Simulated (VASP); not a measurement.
**Which magnetic order does NiI2 take?**

Is NiI2 a ferromagnet or an antiferromagnet at this level? The start is a cell from a database of measured crystal structures.

Calculated with VASP 6.6.1; PBE, DFT+U (Ni d 6 eV), spin-polarised, from parallel moments; plane waves and PAW (Ni, I), in the first sound run; inputs show where later runs differ.

The database entry behind the starting cell differs from later determinations by our own check (an axis about 0.9 % short against later determinations), so it need not match the best structure at ambient conditions.

## Step 1: The starting structure

It takes space group R-3m (No. 166, trigonal). The conventional cell has a = 3.892 Å, b = 3.892 Å, c = 19.634 Å, α = 90.00°, β = 90.00°, γ = 120.00°. Nearest to Ni lie 6 I at 2.78 Å. Nearest to I lie 3 Ni at 2.78 Å. Farther neighbours and most contacts between anions are not listed.

Structure file:

```xyz
3
Lattice="1.9460 1.1235 6.5447 -1.9460 1.1235 6.5447 0.0000 -2.2470 6.5447" Properties=species:S:1:pos:R:3 pbc="T T T"
Ni    0.0000    0.0000    0.0000
I     0.0000    0.0000    4.9085
I     0.0000    0.0000   14.7255
```

## Step 2: Magnetic order, 3 atoms, start order ferro

Each run starts from other signs of the moments at the same geometry and cutoff; gentle mixing helps it keep them. Any wave vector in a name is a fraction of the reciprocal vectors of the first cell as typed.

Input file INCAR:

```
SYSTEM = NiI2
PREC = Accurate
ENCUT = 350
EDIFF = 1E-06
NELM = 150
ISMEAR = -1
SIGMA = 0.1
LREAL = .FALSE.
ALGO = Normal
GGA = PE
NBANDS = 18
ISPIN = 2
MAGMOM = 2 0 0
LDAU = .TRUE.
LDAUTYPE = 2
LDAUL = 2 -1
LDAUU = 6 0
LDAUJ = 0 0
LDAUPRINT = 1
LASPH = .TRUE.
LMAXMIX = 4
LORBIT = 11
LWAVE = .FALSE.
LCHARG = .TRUE.
KPAR = 4
AMIX = 0.2
BMIX = 1E-04
AMIX_MAG = 0.8
BMIX_MAG = 1E-04
```

Input file POSCAR:

```
NiI2
1.0
    1.9460000000      1.1235236238      6.5446666667
   -1.9460000000      1.1235236238      6.5446666667
    0.0000000000     -2.2470472477      6.5446666667
Ni I
1 2
Direct
    0.0000000000      0.0000000000      0.0000000000
    0.2500000000      0.2500000000      0.2500000000
    0.7500000000      0.7500000000      0.7500000000
```

Input file KPOINTS:

```
Automatic mesh
0
Gamma
10 10 10
0 0 0
```

Potentials, in the order of the species: Ni and I (PBE family, release 64).

Command:

```sh
mpirun -np 4 vasp_std
```

Log:

```text
[banner, memory and clock lines left out]
running    4 mpi-ranks, on    1 nodes
 distrk:  each k-point on    1 cores,    4 groups
 distr:  one band on    1 cores,    1 groups

 POSCAR found type information on POSCAR NiI
 POSCAR found :  2 types and       3 ions
 LDA part: xc-table for (Slater+PW92), standard interpolation
 POSCAR, INCAR and KPOINTS ok, starting setup
 FFT: planning ... GRIDC
 FFT: planning ... GRID_SOFT
 FFT: planning ... GRID
 WAVECAR not read
 entering main loop
       N       E                     dE             d eps       ncg     rms          rms(c)
DAV:   1     0.122978033774E+03    0.12298E+03   -0.79829E+03  8376   0.879E+02
DAV:   2     0.408504985535E+01   -0.11889E+03   -0.11501E+03  9350   0.208E+02
DAV:   3    -0.493689711924E+01   -0.90219E+01   -0.89065E+01 10294   0.673E+01
DAV:   4    -0.512778641675E+01   -0.19089E+00   -0.19082E+00 11948   0.982E+00
DAV:   5    -0.512948067831E+01   -0.16943E-02   -0.16942E-02 10290   0.819E-01    0.949E+00
DAV:   6    -0.583238622719E+01   -0.70291E+00   -0.40761E+00  9148   0.390E+01    0.779E+00
DAV:   7    -0.610788754528E+01   -0.27550E+00   -0.46726E-01 10550   0.769E+00    0.564E+00
DAV:   8    -0.637303841719E+01   -0.26515E+00   -0.30574E-01 10696   0.121E+01    0.405E+00
DAV:   9    -0.655228043491E+01   -0.17924E+00   -0.44597E-01  9920   0.178E+01    0.194E+00
DAV:  10    -0.658499995181E+01   -0.32720E-01   -0.17770E-01  9104   0.495E+00    0.933E-01
DAV:  11    -0.657841353298E+01    0.65864E-02   -0.42450E-02  9534   0.404E+00    0.374E-01
DAV:  12    -0.658090578119E+01   -0.24922E-02   -0.73887E-03 10044   0.110E+00    0.202E-01
DAV:  13    -0.658146535116E+01   -0.55957E-03   -0.64032E-04 11198   0.236E-01    0.132E-01
DAV:  14    -0.658184574725E+01   -0.38040E-03   -0.52956E-04 10114   0.541E-01    0.585E-02
DAV:  15    -0.658196604803E+01   -0.12030E-03   -0.20579E-04 11110   0.183E-01    0.298E-02
DAV:  16    -0.658199044101E+01   -0.24393E-04   -0.28275E-05 11692   0.618E-02    0.242E-02
DAV:  17    -0.658202071645E+01   -0.30275E-04   -0.32102E-05 11108   0.146E-01    0.173E-02
DAV:  18    -0.658204358154E+01   -0.22865E-04   -0.40301E-05 11754   0.134E-01    0.116E-02
DAV:  19    -0.658204875520E+01   -0.51737E-05   -0.95892E-06 10172   0.301E-02    0.680E-03
DAV:  20    -0.658205027177E+01   -0.15166E-05   -0.14807E-06  5514   0.253E-02    0.268E-03
DAV:  21    -0.658205062041E+01   -0.34863E-06   -0.11986E-06  6008   0.120E-02
   1 F= -.65820506E+01 E0= -.65818783E+01  d E =-.344660E-03  mag=     1.9997
```

Wall time 3.9 min (4 MPI ranks of AMD EPYC 7R43, shared host); peak memory 1.5 GiB.

The logs omit lines about the potential files and the build; timing stands in the text.

From OUTCAR (step 2):

```text
ion  position               nearest neighbor table
   1  0.000  0.000  0.000-   3 2.78   2 2.78   3 2.78   3 2.78   2 2.78   2 2.78
   2  0.250  0.250  0.250-   1 2.78   1 2.78   1 2.78
   3  0.750  0.750  0.750-   1 2.78   1 2.78   1 2.78

  LATTYP: Found a trigonal (rhomboedric) cell.
 ALAT       =     6.9196736275
 COS(alpha) =     0.8418225954

 Subroutine GETGRP returns: Found 12 space group operations
 (whereof 12 operations were pure point group operations)

The static configuration has the point symmetry D_3d.

 Found    116 irreducible k-points:

   k-points           NKPTS =    116   k-points in BZ     NKDIM =    116   number of bands    NBANDS=     18

   dimension x,y,z NGX =    42 NGY =   42 NGZ =   42
   dimension x,y,z NGXF=    84 NGYF=   84 NGZF=   84

   ENCUT  =  350.0 eV  25.72 Ry    5.07 a.u.  10.56 10.56 10.56*2*pi/ulx,y,z

   NELECT =      24.0000    total number of electrons

 k-points in reciprocal lattice and weights: Automatic mesh
   0.00000000  0.00000000  0.00000000       0.001
   0.10000000 -0.00000000 -0.00000000       0.006
   0.20000000 -0.00000000 -0.00000000       0.006
   0.30000000 -0.00000000 -0.00000000       0.006
   0.40000000 -0.00000000 -0.00000000       0.006
   0.50000000 -0.00000000 -0.00000000       0.003
   0.10000000  0.10000000 -0.00000000       0.006
   0.20000000  0.10000000 -0.00000000       0.012
   0.30000000  0.10000000 -0.00000000       0.012
[...]
-0.40000000  0.50000000  0.40000000       0.006
   0.50000000  0.50000000  0.50000000       0.001

atom =   1  type =  1  l = 2

 onsite density matrix

spin component  1

  0.9746  0.0000 -0.0000  0.0124  0.0000
  0.0000  0.9852 -0.0000 -0.0000  0.0124
 -0.0000 -0.0000  0.9666  0.0000 -0.0000
  0.0124 -0.0000  0.0000  0.9852 -0.0000
  0.0000  0.0124 -0.0000 -0.0000  0.9746

spin component  2

  0.7244  0.0000 -0.0000 -0.3498  0.0000
  0.0000  0.4486 -0.0000 -0.0000 -0.3498
 -0.0000 -0.0000  0.9627  0.0000 -0.0000
 -0.3498 -0.0000  0.0000  0.4486  0.0000
  0.0000 -0.3498 -0.0000  0.0000  0.7244

 occupancies and eigenvectors

  o =  0.2105  v =  0.0000  0.0000  0.0000  0.0000  0.0000  0.0000  0.8267  0.0000 -0.0000  0.5627      0.0000  0.0000  0.0000  0.0000  0.0000  0.0000  0.0000  0.0000  0.0000  0.0000
  o =  0.2105  v =  0.0000  0.0000  0.0000  0.0000  0.0000 -0.5627  0.0000 -0.0000 -0.8267  0.0000      0.0000  0.0000  0.0000  0.0000  0.0000  0.0000  0.0000  0.0000  0.0000  0.0000
  o =  0.9625  v =  0.0000  0.0000  0.0000  0.0000  0.0000  0.0000 -0.5627  0.0000 -0.0000  0.8267      0.0000  0.0000  0.0000  0.0000  0.0000  0.0000  0.0000  0.0000  0.0000  0.0000
  o =  0.9625  v =  0.0000  0.0000  0.0000  0.0000  0.0000 -0.8267  0.0000  0.0000  0.5627 -0.0000      0.0000  0.0000  0.0000  0.0000  0.0000  0.0000  0.0000  0.0000  0.0000  0.0000
  o =  0.9627  v =  0.0000  0.0000  0.0000  0.0000  0.0000  0.0000 -0.0000 -1.0000  0.0000  0.0000      0.0000  0.0000  0.0000  0.0000  0.0000  0.0000  0.0000  0.0000  0.0000  0.0000
  o =  0.9664  v =  0.0000  0.5509 -0.0000  0.0000 -0.8346  0.0000  0.0000  0.0000  0.0000  0.0000      0.0000  0.0000  0.0000  0.0000  0.0000  0.0000  0.0000  0.0000  0.0000  0.0000
  o =  0.9664  v = -0.8346  0.0000 -0.0000  0.5509  0.0000  0.0000  0.0000  0.0000  0.0000  0.0000      0.0000  0.0000  0.0000  0.0000  0.0000  0.0000  0.0000  0.0000  0.0000  0.0000
  o =  0.9666  v =  0.0000  0.0000  1.0000  0.0000 -0.0000  0.0000  0.0000  0.0000  0.0000  0.0000      0.0000  0.0000  0.0000  0.0000  0.0000  0.0000  0.0000  0.0000  0.0000  0.0000
  o =  0.9934  v =  0.0000 -0.8346  0.0000  0.0000 -0.5509  0.0000  0.0000  0.0000  0.0000  0.0000      0.0000  0.0000  0.0000  0.0000  0.0000  0.0000  0.0000  0.0000  0.0000  0.0000
  o =  0.9934  v = -0.5509  0.0000  0.0000 -0.8346 -0.0000  0.0000  0.0000  0.0000  0.0000  0.0000      0.0000  0.0000  0.0000  0.0000  0.0000  0.0000  0.0000  0.0000  0.0000  0.0000

 average (electrostatic) potential at core
       1 -87.3758       2 -90.6763       3 -90.6763

 E-fermi :   5.3539

 spin component 1
 k-point     1 :       0.0000    0.0000    0.0000
  band No.  band energies     occupation
    ...
      9       4.3678      0.99995
     10       4.5289      0.99974
     11       4.5289      0.99974
     12       4.5355      0.99972
     13       4.5355      0.99972
     14       8.4856      0.00000
     15       9.5609      0.00000
     16      11.3272      0.00000
     17      11.3272      0.00000
     18      12.8509      0.00000

 k-point     2 :       0.1000   -0.0000   -0.0000
  band No.  band energies     occupation
    ...
      9       3.8131      1.00000
     10       4.0911      1.00000
     11       4.2978      0.99997
     12       4.3902      0.99993
     13       4.5433      0.99970
     14       8.9655      0.00000
     15      10.0465      0.00000
     16      10.9344      0.00000
     17      11.5922      0.00000
     18      12.6645      0.00000

 k-point     3 :       0.2000   -0.0000   -0.0000
  band No.  band energies     occupation
    ...
      9       2.6408      1.00000
     10       3.0983      1.00000
     11       3.9159      1.00000
     12       4.2619      0.99998
     13       4.3874      0.99994
     14       9.1783      0.00000
     15      10.3784      0.00000
     16      11.5573      0.00000
     17      11.9961      0.00000
     18      12.1873      0.00000

 k-point     4 :       0.3000   -0.0000   -0.0000
  band No.  band energies     occupation
    ...
      9       1.6374      1.00000
     10       2.1662      1.00000
     11       3.5254      1.00000
     12       3.9780      1.00000
     13       4.1837      0.99999
     14       8.6398      0.00000
     15      10.4170      0.00000
     16      11.3866      0.00000
     17      12.1050      0.00000
     18      12.6089      0.00000

 k-point     5 :       0.4000   -0.0000   -0.0000
  band No.  band energies     occupation
    ...
      9       1.0299      1.00000
     10       2.0048      1.00000
     11       3.2425      1.00000
     12       3.4934      1.00000
     13       4.0278      1.00000
     14       8.2337      0.00000
     15       9.9224      0.00000
     16      11.2654      0.00000
     17      12.0507      0.00000
     18      12.7018      0.00000

 k-point     6 :       0.5000   -0.0000   -0.0000
  band No.  band energies     occupation
    ...
      9       0.7593      1.00000
     10       2.3327      1.00000
     11       3.0859      1.00000
     12       3.1398      1.00000
     13       3.9707      1.00000
     14       8.0940      0.00000
     15       9.6980      0.00000
     16      11.4483      0.00000
     17      11.6491      0.00000
     18      12.7023      0.00000

  Total        1.1375431      1.1375431      0.1207813     -0.0000000     -0.0000000      0.0000000
  in kB       21.2282713     21.2282713      2.2539618     -0.0000000     -0.0000000      0.0000000
  external PRESSURE =      14.9035015 kB  Pullay stress =       0.0000000 kB

  energy-cutoff  :      350.00
  volume of cell :       85.85
      direct lattice vectors                 reciprocal lattice vectors
     1.946000000  1.123523624  6.544666667     0.256937307  0.148342824  0.050932057
    -1.946000000  1.123523624  6.544666667    -0.256937307  0.148342824  0.050932057
     0.000000000 -2.247047248  6.544666667     0.000000000 -0.296685647  0.050932057

 POSITION                                       TOTAL-FORCE (eV/Angst)
 -----------------------------------------------------------------------------------
      0.00000      0.00000      0.00000         0.000000     -0.000000      0.000000
      0.00000     -0.00000      4.90850        -0.000000     -0.000000      0.485837
      0.00000     -0.00000     14.72550        -0.000000      0.000000     -0.485837
 -----------------------------------------------------------------------------------
    total drift:                                0.000000      0.000000     -0.000000

  FREE ENERGIE OF THE ION-ELECTRON SYSTEM (eV)
  ---------------------------------------------------
  free  energy   TOTEN  =        -6.5820506204 eV

  energy  without entropy=       -6.5817059608  energy(sigma->0) =       -6.58187829

 total charge
# of ion       s       p       d       tot
------------------------------------------
    1        0.340   0.310   8.175   8.826
    2        1.514   2.779   0.023   4.316
    3        1.514   2.779   0.023   4.316
--------------------------------------------------
tot          3.369   5.868   8.221  17.457

 magnetization (x)
# of ion       s       p       d       tot
------------------------------------------
    1        0.006   0.003   1.577   1.586
    2        0.009   0.133   0.001   0.143
    3        0.009   0.133   0.001   0.143
--------------------------------------------------
tot          0.024   0.269   1.578   1.871

[... 6 further parts left out ...]
```

The cell holds one magnetic atom, so no antiferromagnetic order fits into it. The gap is read on the k-mesh alone, so it is an upper bound where the band edges lie off the mesh.

This step gave:

```yaml
electronic_cycles: 21
electrons: 24
free_energy_toten: -6.582 eV
energy_at_zero_smearing: -6.582 eV
fermi_energy: 5.354 eV
moment_of_the_cell_from_the_last_line_of_the_log: 2.000 μB
metallic: no
gap_on_the_k_mesh: 1.270 eV
least_direct_gap_on_the_k_mesh: 1.498 eV
```

Spin moment in the PAW sphere by atom:

```tsv
atom	spin moment in the PAW sphere (μB)
Ni1	1.59
I2	0.14
I3	0.14
```

Force by atom:

```tsv
atom	x (eV/Å)	y (eV/Å)	z (eV/Å)	size
Ni1	0.000	0.000	0.000	0.000
I2	0.000	0.000	0.486	0.486
I3	0.000	0.000	-0.486	0.486
```

Spin density in the ac plane of the conventional cell at fractional y = 0.000, with atoms of Ni and I within 0.2 Å of it.

Ten even steps from '0' (0.0 e/Å³) to '9' (1.5 e/Å³), each cell a mean:
```
64100000000025
00000000000000
00000000000000
00000000000000
00000000000000
00000000000000
00000000000000
00000000000000
00000000000000
00000000000000
00000000000000
00000000000000
00000000000000
00000000000000
00000000000000
00000000000000
00000000000000
00000000000000
00000000000000
00000000000000
00000000000000
00000000000000
00000000000000
96200000000038
```
Columns run along a (3.9 Å), rows up along c (19.6 Å), edges of the conventional cell, whose origin can differ from the input's. Atoms in or near the plane, at fractional coordinates: Ni at (0.00, 0.00), I at (0.00, 0.25), I at (0.00, 0.75).

Valence density in the ac plane of the conventional cell at fractional y = 0.000, with atoms of Ni and I within 0.2 Å of it. It is the smooth field of the valence electrons, not physical close to the nuclei.

Values in units of 1e0 e/Å³, 24 rows by 14 columns, each cell a mean:
```
5.6 3.4 1.1 0.3 0.2 0.2 0.2 0.2 0.2 0.2 0.2 0.5 1.9 4.5
0.2 0.1 0.1 0.2 0.2 0.3 0.4 0.4 0.3 0.3 0.2 0.2 0.1 0.2
0.0 0.0 0.1 0.1 0.2 0.2 0.3 0.3 0.3 0.2 0.1 0.1 0.1 0.0
0.0 0.0 0.0 0.0 0.1 0.1 0.1 0.1 0.1 0.1 0.1 0.0 0.0 0.0
0.4 0.4 0.3 0.2 0.1 0.1 0.0 0.0 0.0 0.1 0.1 0.2 0.3 0.4
0.0 0.3 0.6 0.6 0.3 0.2 0.1 0.1 0.1 0.2 0.4 0.7 0.6 0.2
0.2 0.4 0.6 0.6 0.3 0.2 0.1 0.1 0.1 0.2 0.4 0.6 0.6 0.3
0.3 0.3 0.2 0.2 0.2 0.2 0.2 0.2 0.2 0.2 0.2 0.2 0.3 0.3
0.0 0.1 0.1 0.1 0.1 0.2 0.2 0.3 0.2 0.2 0.1 0.1 0.1 0.0
0.0 0.0 0.1 0.1 0.2 0.3 0.4 0.4 0.4 0.3 0.2 0.1 0.1 0.0
0.0 0.0 0.1 0.1 0.2 0.2 0.3 0.3 0.3 0.2 0.1 0.1 0.0 0.0
0.0 0.0 0.0 0.0 0.1 0.1 0.1 0.1 0.1 0.1 0.0 0.0 0.0 0.0
0.0 0.0 0.0 0.0 0.1 0.1 0.1 0.1 0.1 0.1 0.1 0.0 0.0 0.0
0.0 0.0 0.1 0.1 0.2 0.3 0.4 0.4 0.3 0.2 0.2 0.1 0.1 0.0
0.0 0.0 0.1 0.1 0.2 0.3 0.4 0.4 0.4 0.3 0.2 0.1 0.1 0.0
0.1 0.1 0.1 0.1 0.1 0.2 0.2 0.2 0.2 0.2 0.1 0.1 0.1 0.1
0.4 0.4 0.3 0.3 0.2 0.2 0.1 0.1 0.1 0.2 0.2 0.3 0.4 0.4
0.0 0.3 0.6 0.6 0.4 0.2 0.1 0.1 0.1 0.2 0.5 0.7 0.5 0.1
0.3 0.5 0.6 0.5 0.3 0.1 0.1 0.1 0.1 0.2 0.4 0.6 0.6 0.4
0.3 0.3 0.2 0.1 0.1 0.0 0.0 0.0 0.0 0.1 0.1 0.2 0.2 0.3
0.0 0.0 0.0 0.1 0.1 0.1 0.1 0.1 0.1 0.1 0.1 0.0 0.0 0.0
0.0 0.1 0.1 0.1 0.2 0.3 0.3 0.4 0.3 0.2 0.2 0.1 0.1 0.0
0.3 0.2 0.2 0.2 0.2 0.3 0.3 0.3 0.3 0.3 0.2 0.2 0.2 0.3
8.2 5.0 1.7 0.4 0.2 0.1 0.1 0.1 0.1 0.1 0.2 0.7 2.8 6.6
```
Columns run along a (3.9 Å), rows up along c (19.6 Å), edges of the conventional cell, whose origin can differ from the input's. Atoms in or near the plane, at fractional coordinates: Ni at (0.00, 0.00), I at (0.00, 0.25), I at (0.00, 0.75).

The largest moment at the end is 1.59 μB, and the moments of the cell sum to 2.00 μB.

(Part 1 of 3 ends here.)

[Lines on the potential files, build, host, timing and source positions are cut from VASP's logs without a mark.]

[Logs are printed without paths, hosts, clocks, repeated set-up lines and the standing remarks that a program may print on its own settings, such as how far it seeks lower states.]

[Hosts, paths, dates, database ids (printed as entryN), source tags and the programs' standing remarks are cut or masked in the printed files.]

[Runs that stopped without an error message from VASP are left out.]

[In band tables of VASP the shares of atoms and orbitals are scaled to a sum of 1 inside the atoms' spheres.]
